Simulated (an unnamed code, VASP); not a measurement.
# Cross-check of YbAgGe between VASP and the unnamed code

Aim: how closely do two programs agree when they are given the same cell, functional and k mesh?

Main program and level: unnamed code; plane waves, with VASP 6.6.1 beside it; single point at PBE, DFT+U.

### Step 1. The structure

It takes space group P-62m (No. 189, hexagonal). Conventional cell: a = 7.052 Å, b = 7.052 Å, c = 4.139 Å, α = 90.00°, β = 90.00°, γ = 120.00°. Yb has 5 Ge at 2.95 to 2.96 Å and 6 Ag at 3.12 to 3.30 Å nearest. Nearest to Ag lie 4 Ge at 2.69 to 2.72 Å and 2 Ag at 3.06 Å and 6 Yb at 3.12 to 3.30 Å. Nearest to Ge lie 6 Ag at 2.72 Å and 3 Yb at 2.95 Å. Nearest to Ge lie 3 Ag at 2.69 Å and 6 Yb at 2.96 Å. Farther neighbours are not listed.

### Step 2. The unnamed code: single point, PBE, DFT+U

The unnamed code runs on its default PAW (the set named soft_2) files.

With cell and atoms fixed, the geometry can't cause a difference; cores, projectors, grids and the points listed under the comparison can.

input.yaml reads:

```yaml
crystal:
  lattice:
    - [7.0524, 0.0, 0.0]
    - [-3.5262, 6.1075575576, 0.0]
    - [0.0, 0.0, 4.1387]
  atoms:
    - { symbol: Yb, position: [0.58159, 0.0, 0.0], spin: 1.0 }
    - { symbol: Yb, position: [0.41841, 0.41841, 0.0], spin: 1.0 }
    - { symbol: Yb, position: [0.0, 0.58159, 0.0], spin: 1.0 }
    - { symbol: Ag, position: [0.25011, 0.0, 0.5] }
    - { symbol: Ag, position: [0.74989, 0.74989, 0.5] }
    - { symbol: Ag, position: [0.0, 0.25011, 0.5] }
    - { symbol: Ge, position: [0.0, 0.0, 0.0] }
    - { symbol: Ge, position: [0.3333333333, 0.6666666667, 0.5] }
    - { symbol: Ge, position: [0.6666666667, 0.3333333333, 0.5] }
hamiltonian:
  xc: pbe
  pseudopotentials: { kind: paw }
  hubbard: { sites: [{ species: Yb, l: f, u_eff: 6.0 }] }
magnetization:
  spin_polarized: true
kpoints:
  mp_grid: { grid: [6, 6, 8] }
scf:
  occupations: { method: fermi_dirac, width: 0.05 }
  n_extra_bands: 9
output:
  forces: true
  stress: true
  eigenvalues: true
```

The run is started by

```console
> dft run input.yaml --threads 4 --pin off --max-ram 9216MiB --backend cpu --events-out ev --progress --plain --runs-dir out
```

Numbers of over 12 decimals in the logs are rounded to 6 here.

The log of the run:

```text
Warning: the band count 95 (scf.n_extra_bands) hosts the net moment |M| = 3.0000 μB (N_el = 171) but caps the reachable moment at 2·n_bands − N_el = 19.0000 μB, below the 105 bands that the automatic rule leaves for it — a moment growing past the seed, or the majority channel's smearing tail, pins there with fewer empty majority states than that count leaves; raise or omit scf.n_extra_bands unless the cap is intended
Yb: projections on atomic orbitals take those of the free atom [Kr 4d10] 4f14 5s2 5p6 5d0 6s2, of charge +0.00 (hamiltonian.pseudopotentials.projection_atoms); the dataset's partial waves leave at most 1.5e-4 of an orbital's norm unspanned inside its sphere
Ag: projections on atomic orbitals take those of the free atom [Ar 3d10] 4s2 4p6 4d10 5s1, of charge +0.00 (hamiltonian.pseudopotentials.projection_atoms); the dataset's partial waves leave at most 1.2e-5 of an orbital's norm unspanned inside its sphere
Ge: projections on atomic orbitals take those of the free atom [Ar] 3d10 4s2 4p2, of charge +0.00 (hamiltonian.pseudopotentials.projection_atoms); the dataset's partial waves leave at most 1.2e-6 of an orbital's norm unspanned inside its sphere
scf.n_extra_bands = 9 over 86 filled bands (N_el = 171.0): the run solves 95 bands
Engine: dft, aarch64-unknown-linux-gnu
Pseudopotentials: kind: paw
Pseudopotential: Yb, paw, valence charge 24, recommended cutoff 420 eV (normal), Yb.paw
Pseudopotential: Ag, paw, valence charge 19, recommended cutoff 420 eV (normal), Ag.paw
Pseudopotential: Ge, paw, valence charge 14, recommended cutoff 420 eV (normal), Ge.paw
Functional definition: PBE
  parameter kappa = 0.804
  parameter beta = 0.066725
  exchange = pbe_x(kappa = kappa, mu = beta*pi^2/3)
  correlation = pbe_c(beta = beta)
Crystal: 9 atoms, lattice volume = 178.266 Å³
Basis set: ecut = 420 eV, 3499 PW (Γ), exchange–correlation on 96×96×60 points (8 copies of the dense FFT grid, shifted against one another)
Bands: 100, of which v1, the nominal top of the filled ones, is band 86 counted from 1 (85 counted from 0)
Symmetry: 12 space group operations
Space group: P-62m (ITA 189), of the structure as read, at distance tolerance 5.6e-5 Å
Magnetic group: BNS 189.221 (UNI 1451), of the structure as read, at distance tolerance 5.6e-5 Å
k-points: 35 of 288 (time reversal used)
Non-local potential: Yb, projectors of the file, l = 0: 3, l = 1: 2, l = 2: 2, l = 3: 3
Non-local potential: Ag, projectors of the file, l = 0: 3, l = 1: 2, l = 2: 2, l = 3: 1
Non-local potential: Ge, projectors of the file, l = 0: 2, l = 1: 2, l = 2: 3, l = 3: 1
PAW form: soft (Blöchl's): semilocal exchange-correlation on the pseudo side does not see the compensation charge
PAW one-centre angular grid: Yb, 590 points (default); XC on 64 Gauss nodes
PAW one-centre angular grid: Ag, 590 points (default); XC on 64 Gauss nodes
PAW one-centre angular grid: Ge, 590 points (default); XC on 64 Gauss nodes
Initial density: superposition of atomic densities (chi_scale 0.1, normalization cell, long waves kept (reshape's long-wave potential 0.01 eV rms))
Initial wavefunctions: pseudopotential atomic-orbital guess
Functional: x = pbe(κ = 0.804, μ = 0.219515), c = pbe(β = 0.066725)
SCF iter   1: F=—  HF=-77043.765494 eV  |F-HF|=—  |Δ(HF+E_count)|=         —  Δρ=5.35e-2 (↑5.35e-2 ↓4.09e-2)  dr2=1.78e1  dr2_m=1.45e-1  M=2.503 μB ∫|m|=2.528 μB  β_m=0.30  ethr=3.10e-3  ⟨swp⟩=5.2  Hψ=28479  notcnv=0  defer=111
preconditioner: auto → Kerker (q_TF=auto, 2.709 Å⁻¹)  [metal: Δε(μ)=0.027 eV  Ē_g=13.817 eV  σ=0.050 eV  W_gap=0.13  n_scr=56 (ndim 8)  ℏωp=33.0 eV  f_vac=0.000  D(μ)=1.64/eV (n_scr^D=6)]
spin=Collinear: Kerker preconditioning applied to the charge; magnetization (m = ρ↑ − ρ↓) channel mixes plain (no charge-response kernel on spin).
SCF iter   2: F=—  HF=-77043.513418 eV  |F-HF|=—  |Δ(HF+E_count)|=   2.52e-1  Δρ=2.87e-2 (↑2.87e-2 ↓1.86e-2)  dr2=4.71e0  dr2_m=2.76e-1  M=2.201 μB ∫|m|=2.219 μB  β_m=0.37  ethr=3.10e-3  ⟨swp⟩=2.4  Hψ=14242  notcnv=0
SCF iter   3: F=—  HF=-77041.654382 eV  |F-HF|=—  |Δ(HF+E_count)|=    1.86e0  Δρ=2.73e-2 (↑1.89e-2 ↓2.73e-2)  dr2=4.39e0  dr2_m=3.58e-2  M=2.751 μB ∫|m|=2.780 μB  β_m=0.35  ethr=2.75e-3  ⟨swp⟩=2.1  Hψ=10626  notcnv=0
SCF iter   4: F=—  HF=-77041.487797 eV  |F-HF|=—  |Δ(HF+E_count)|=   1.67e-1  Δρ=2.24e-2 (↑9.10e-3 ↓2.24e-2)  dr2=2.14e0  dr2_m=1.04e-1  M=2.878 μB ∫|m|=2.906 μB  β_m=0.35  ethr=2.57e-3  ⟨swp⟩=2.0  Hψ=10387  notcnv=0
SCF iter   5: F=—  HF=-77041.349658 eV  |F-HF|=—  |Δ(HF+E_count)|=   1.38e-1  Δρ=1.03e-2 (↑5.07e-3 ↓1.03e-2)  dr2=5.77e-1  dr2_m=2.05e-2  M=3.023 μB ∫|m|=3.069 μB  β_m=0.56  ethr=1.25e-3  ⟨swp⟩=2.9  Hψ=14461  notcnv=0
SCF iter   6: F=—  HF=-77041.221304 eV  |F-HF|=—  |Δ(HF+E_count)|=   1.28e-1  Δρ=5.03e-3 (↑1.72e-3 ↓5.03e-3)  dr2=3.02e-2  dr2_m=1.03e-2  M=3.028 μB ∫|m|=3.086 μB  β_m=0.78  ethr=3.37e-4  ⟨swp⟩=4.4  Hψ=16314  notcnv=0  defer=1
SCF iter   7: F=—  HF=-77041.617407 eV  |F-HF|=—  |Δ(HF+E_count)|=   3.96e-1  Δρ=6.09e-3 (↑1.09e-3 ↓6.09e-3)  dr2=6.19e-2  dr2_m=1.22e-2  M=2.816 μB ∫|m|=2.855 μB  β_m=0.78  ethr=1.77e-5  ⟨swp⟩=2.5  Hψ=15054  notcnv=0
SCF iter   8: F=—  HF=-77041.821029 eV  |F-HF|=—  |Δ(HF+E_count)|=   2.04e-1  Δρ=5.26e-3 (↑6.75e-4 ↓5.26e-3)  dr2=5.17e-2  dr2_m=9.70e-3  M=2.668 μB ∫|m|=2.698 μB  β_m=0.70  ethr=1.77e-5  ⟨swp⟩=3.4  Hψ=16004  notcnv=0
SCF iter   9: F=—  HF=-77041.809242 eV  |F-HF|=—  |Δ(HF+E_count)|=   1.18e-2  Δρ=2.33e-3 (↑4.39e-4 ↓2.33e-3)  dr2=6.91e-3  dr2_m=2.70e-3  M=2.742 μB ∫|m|=2.772 μB  β_m=0.85  ethr=1.77e-5  ⟨swp⟩=2.1  Hψ=14441  notcnv=0
SCF iter  10: F=—  HF=-77041.930175 eV  |F-HF|=—  |Δ(HF+E_count)|=   1.21e-1  Δρ=6.65e-3 (↑5.25e-4 ↓6.65e-3)  dr2=7.52e-2  dr2_m=1.83e-2  M=2.571 μB ∫|m|=2.597 μB  β_m=0.55  ethr=4.04e-6  ⟨swp⟩=2.0  Hψ=12801  notcnv=0  recentre
[...]
Bands: 95, of which v1, the nominal top of the filled ones, is band 86 counted from 1 (85 counted from 0)
Initial density: handed on by an earlier stage of this run
[...]
preconditioner: auto → Kerker (q_TF=auto, 2.709 Å⁻¹)  [metal: Δε(μ)=0.037 eV  Ē_g=12.707 eV  σ=0.050 eV  W_gap=0.18  n_scr=56 (ndim 8)  ℏωp=33.0 eV  f_vac=0.000  D(μ)=5.91/eV (n_scr^D=44)]
spin=Collinear: Kerker preconditioning applied to the charge; magnetization (m = ρ↑ − ρ↓) channel mixes plain (no charge-response kernel on spin).
SCF iter   2: F=—  HF=-77044.233486 eV  |F-HF|=—  |Δ(HF+E_count)|=   5.44e-3  Δρ=1.76e-3 (↑1.76e-3 ↓1.67e-3)  dr2=1.92e-2  dr2_m=7.50e-6  M=-0.008 μB ∫|m|=0.008 μB  β_m=0.30  ethr=3.62e-7  ⟨swp⟩=3.0  Hψ=14357  notcnv=0
SCF iter   3: F=—  HF=-77044.229475 eV  |F-HF|=—  |Δ(HF+E_count)|=   4.01e-3  Δρ=6.16e-4 (↑5.43e-4 ↓6.16e-4)  dr2=1.49e-3  dr2_m=4.47e-6  M=-0.006 μB ∫|m|=0.007 μB  β_m=0.25  ethr=3.62e-7  ⟨swp⟩=3.7  Hψ=15189  notcnv=0
SCF iter   4: F=—  HF=-77044.228127 eV  |F-HF|=—  |Δ(HF+E_count)|=   1.35e-3  Δρ=2.32e-4 (↑2.32e-4 ↓1.89e-4)  dr2=5.15e-4  dr2_m=3.68e-6  M=-0.006 μB ∫|m|=0.006 μB  β_m=0.51  ethr=3.62e-7  ⟨swp⟩=3.0  Hψ=14699  notcnv=0  defer=1
SCF iter   5: F=—  HF=-77044.227965 eV  |F-HF|=—  |Δ(HF+E_count)|=   1.62e-4  Δρ=1.14e-4 (↑1.04e-4 ↓1.14e-4)  dr2=4.06e-5  dr2_m=2.84e-7  M=-0.002 μB ∫|m|=0.002 μB  β_m=0.75  ethr=3.01e-7  ⟨swp⟩=2.0  Hψ=11883  notcnv=0  defer=1
SCF iter   6: F=—  HF=-77044.227985 eV  |F-HF|=—  |Δ(HF+E_count)|=   2.00e-5  Δρ=2.79e-5 (↑2.57e-5 ↓2.79e-5)  dr2=7.18e-6  dr2_m=1.42e-7  M=-0.001 μB ∫|m|=0.002 μB  β_m=0.86  ethr=2.37e-8  ⟨swp⟩=2.0  Hψ=12290  notcnv=0  defer=1
SCF iter   7: F=—  HF=-77044.227986 eV  |F-HF|=—  |Δ(HF+E_count)|=   1.00e-6  Δρ=2.17e-5 (↑2.17e-5 ↓2.13e-5)  dr2=4.12e-6  dr2_m=3.05e-8  M=-0.001 μB ∫|m|=0.001 μB  β_m=0.70  ethr=4.20e-9  ⟨swp⟩=2.0  Hψ=11675  notcnv=0  defer=1
SCF iter   8: F=—  HF=-77044.227985 eV  |F-HF|=—  |Δ(HF+E_count)|=   1.80e-6  Δρ=6.21e-6 (↑6.07e-6 ↓6.21e-6)  dr2=3.83e-7  dr2_m=6.77e-9  M=-0.000 μB ∫|m|=0.000 μB  β_m=0.85  ethr=2.41e-9  ⟨swp⟩=2.0  Hψ=11635  notcnv=0  defer=1
iter 9 did not close the SCF: its close was put off for a magnetic moment that had not settled (scf_convergence_deferred on its scf_iter line)
SCF iter   9: F=-77044.227985 eV  HF=-77044.227985 eV  |F-HF|=3.85e-8  |Δ(HF+E_count)|=   1.06e-8  Δρ=2.71e-6 (↑2.71e-6 ↓2.63e-6)  dr2=4.41e-8  dr2_m=4.28e-10  M=-0.000 μB ∫|m|=0.000 μB  β_m=0.75  ethr=5.85e-11  ⟨swp⟩=7.8  Hψ=37493  notcnv=0
SCF iter  10: F=-77044.227985 eV  HF=-77044.227985 eV  |F-HF|=3.03e-9  |Δ(HF+E_count)|=   8.40e-9  Δρ=6.24e-7 (↑5.57e-7 ↓6.24e-7)  dr2=3.90e-9  dr2_m=3.83e-11  M=-0.000 μB ∫|m|=0.000 μB  ethr=2.58e-11  ⟨swp⟩=3.0  Hψ=25782  notcnv=0
SCF 1 converged in 10 iterations: F = -77044.227985 eV  dr2 = 3.90e-9
  greatest PAW one-centre occupation: 1.001 electrons in one spin orbital (limit 2), on the Ag atom at site 5 (counted from 0), in its partial waves of l = 0
SCF converged after 44 iterations (34 of them in the search for the orbital order of the open f shells)
Magnetization: -0.0000 μB (85.5000 up, 85.5000 down)
Absolute magnetization: 0.0000 μB (∫|ρ↑−ρ↓|, with the PAW one-centre terms)
Spin contamination: 0.0000 ħ² per cell (⟨S²⟩ above its minimum at these occupations)
Per-site moments (μB) at R_I (Å): [(-7.32755212858971e-7, 1.217203), (-7.327552131606311e-7, 1.217203), (-7.327552128525569e-7, 1.217203), (-5.727630284025065e-7, 1.110727), (-5.727630283327892e-7, 1.110727), (-5.72763028371755e-7, 1.110727), (-1.4329507892957655e-6, 1.121626), (-2.547028565984793e-6, 1.110727), (-2.5470285663822545e-6, 1.110727)]
Free energy (F): -77044.227985 eV
Harris-Foulkes:  -77044.227985 eV  (|F-HF|=3.03e-9)
Internal energy: -77044.180400 eV  (E = F + TS)
E sigma→0 (E₀):  -77044.204192 eV
Entropy (-TS):   -0.047584 eV (-5.287 meV/atom)
Fermi energy:    14.717103 eV
--- Per-component energies (eV) ---
  E_band       = -737.220804
  E_kinetic    = 2993.742481
  E_local      = -29692.682164  (includes V_loc(G=0)·N_el)
  E_nonlocal   = 3158.980983
  E_hartree    = 13141.513326
  E_xc         = -1279.613132
  E_vxc        = -1520.091048  (∫ρ·V_xc dr)
  E_hubbard    = 0.887021  (on-site DFT+U / exact-exchange correction)
  E_vhub       = -123.331815  (the Hubbard potential's part of the band-sum identity)
  E_paw        = -39835.290095  (= ΣΔE_a)
  E_vpaw       = -1836.864019  (= ΣTr[D̂ρ^β])
  E_aug_tail   = 0.001860  (compensation charges beyond the density's cutoff)
  E_ewald      = -25531.720679
  E_smearing   = -0.047584  (= −TS)
  E_closure    = 0.000000  (closes the sum)
  Σ components = -77044.227985   (vs F -77044.227985, Δ=0.00e0)
--- Forces (eV/Å), atoms counted from 1 ---
  atom   1  Yb    -0.03979474     0.00000000    -0.00000000
  atom   2  Yb     0.01989737     0.03446326     0.00000000
  atom   3  Yb     0.01989737    -0.03446326     0.00000000
  atom   4  Ag    -0.21558476     0.00000000     0.00000000
  atom   5  Ag     0.10779238     0.18670188     0.00000000
  atom   6  Ag     0.10779238    -0.18670188    -0.00000000
  atom   7  Ge    -0.00000000     0.00000000    -0.00000000
  atom   8  Ge     0.00000000    -0.00000000     0.00000000
  atom   9  Ge     0.00000000     0.00000000     0.00000000
  max |Σ_I F_I| component: 2.72e-17 eV/Å
--- Stress (GPa, compression-positive) ---
        6.836091      -0.000000      -0.000000
       -0.000000       6.836091      -0.000000
       -0.000000      -0.000000       7.902131
  P = ⅓ Tr σ = 7.1914 GPa (71.914 kbar)
--- Band table (eV; the first three rows and the last of 70) ---
  k-point 0 ↑: bands = [... 82 lower, 14.5748, 14.9927, 15.6558, 15.8523, 15.8523, 16.5926, 17.0182, 17.1600, ... 5 higher]
  k-point 1 ↑: bands = [... 82 lower, 14.0176, 14.4856, 15.4928, 15.6024, 15.6024, 16.4030, 16.9890, 16.9890, ... 5 higher]
  k-point 2 ↑: bands = [... 82 lower, 13.4972, 14.2342, 14.3080, 14.9222, 14.9222, 17.0453, 17.0453, 17.1577, ... 5 higher]
  k-point 34 ↓: bands = [... 82 lower, 13.5936, 13.7901, 13.8521, 13.8521, 14.9695, 16.8731, 17.2731, 17.2731, ... 5 higher]
Occupation matrices written to <dir>
```

Elapsed: 32 min, on 4 threads of Arm Neoverse N1, shared host; peak memory 1.9 GiB.

In the SCF lines HF is the Harris–Foulkes energy and dr2 the Hartree energy of the density residual, in eV; the loop may stop once dr2 is under the threshold and the program's other checks hold. Hψ counts applications of the Hamiltonian.

The run ends at a pressure of 7.19 GPa, with forces up to 0.22 eV/Å.

[end of part 1 of 2]

[Lines on the potential files, build, host, timing and source positions are cut from VASP's logs without a mark.]

[Logs are printed without paths, hosts, clocks, repeated set-up lines and the standing remarks that a program may print on its own settings, such as how far it seeks lower states.]

[Hosts, paths, dates, database ids (printed as entryN), source tags and the programs' standing remarks are cut or masked in the printed files.]
